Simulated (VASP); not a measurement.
Here is a VASP 6.6.1 calculation.

INCAR

```
SYSTEM = FeI2
ALGO = Normal
EDIFF = 1E-7
ENCUT = 520
ISIF = 2
ISMEAR = -1
ISPIN = 2
LASPH = .TRUE.
LCHARG = .FALSE.
LMAXMIX = 4
LMIXTAU = .TRUE.
LORBIT = 11
LREAL = .FALSE.
LWAVE = .FALSE.
MAGMOM = 0 0 3
METAGGA = RTPSS
NBANDS = 22
NELM = 120
PREC = Accurate
SIGMA = 0.05
```

KPOINTS

```
k-points
0
G
  8 8 4
  0 0 0
```

The input POSCAR:

```
FeI2
1.0
    4.0400000000      0.0000000000      0.0000000000
   -2.0200000000      3.4987426313      0.0000000000
    0.0000000000      0.0000000000      6.7500000000
I Fe
2 1
Direct
    0.6666666667      0.3333333333      0.7500000000
    0.3333333333      0.6666666667      0.2500000000
    0.0000000000      0.0000000000      0.0000000000
```

The input KPOINTS_OPT:

```
path GMKGALHA,LM,KH
10
line-mode
reciprocal
 0.0000000000  0.0000000000  0.0000000000  G
 0.5000000000  0.0000000000  0.0000000000  M

 0.5000000000  0.0000000000  0.0000000000  M
 0.3333333333  0.3333333333  0.0000000000  K

 0.3333333333  0.3333333333  0.0000000000  K
 0.0000000000  0.0000000000  0.0000000000  G

 0.0000000000  0.0000000000  0.0000000000  G
 0.0000000000  0.0000000000  0.5000000000  A

 0.0000000000  0.0000000000  0.5000000000  A
 0.5000000000  0.0000000000  0.5000000000  L

 0.5000000000  0.0000000000  0.5000000000  L
 0.3333333333  0.3333333333  0.5000000000  H

 0.3333333333  0.3333333333  0.5000000000  H
 0.0000000000  0.0000000000  0.5000000000  A

 0.5000000000  0.0000000000  0.5000000000  L
 0.5000000000  0.0000000000  0.0000000000  M

 0.3333333333  0.3333333333  0.0000000000  K
 0.3333333333  0.3333333333  0.5000000000  H
```

Potentials or basis: VASP PAW PBE potentials, release 64 (I, Fe).

The run is started by

```sh
$ cat potpaw_PBE.64/I/POTCAR potpaw_PBE.64/Fe/POTCAR > POTCAR
$ mpirun -np 1 vasp_std > vasp.out
```

(1) Predict the largest force.

(2) Predict the site moments.

Answers

(1) 0.636 eV/Å.

(2) I +0.14; Fe +3.46 μB.

Caveat: the PAW data sets were made with another functional, which shifts forces and pressure a little; the cell's inner coordinates are idealised or old, which leaves forces on the atoms.

Run time: the revTPSS band structure behind this (3 atoms in its input) took 10 min of wall time on one MPI rank of Intel Xeon 6975P-C (Granite Rapids). The host was shared, so the time is rough.
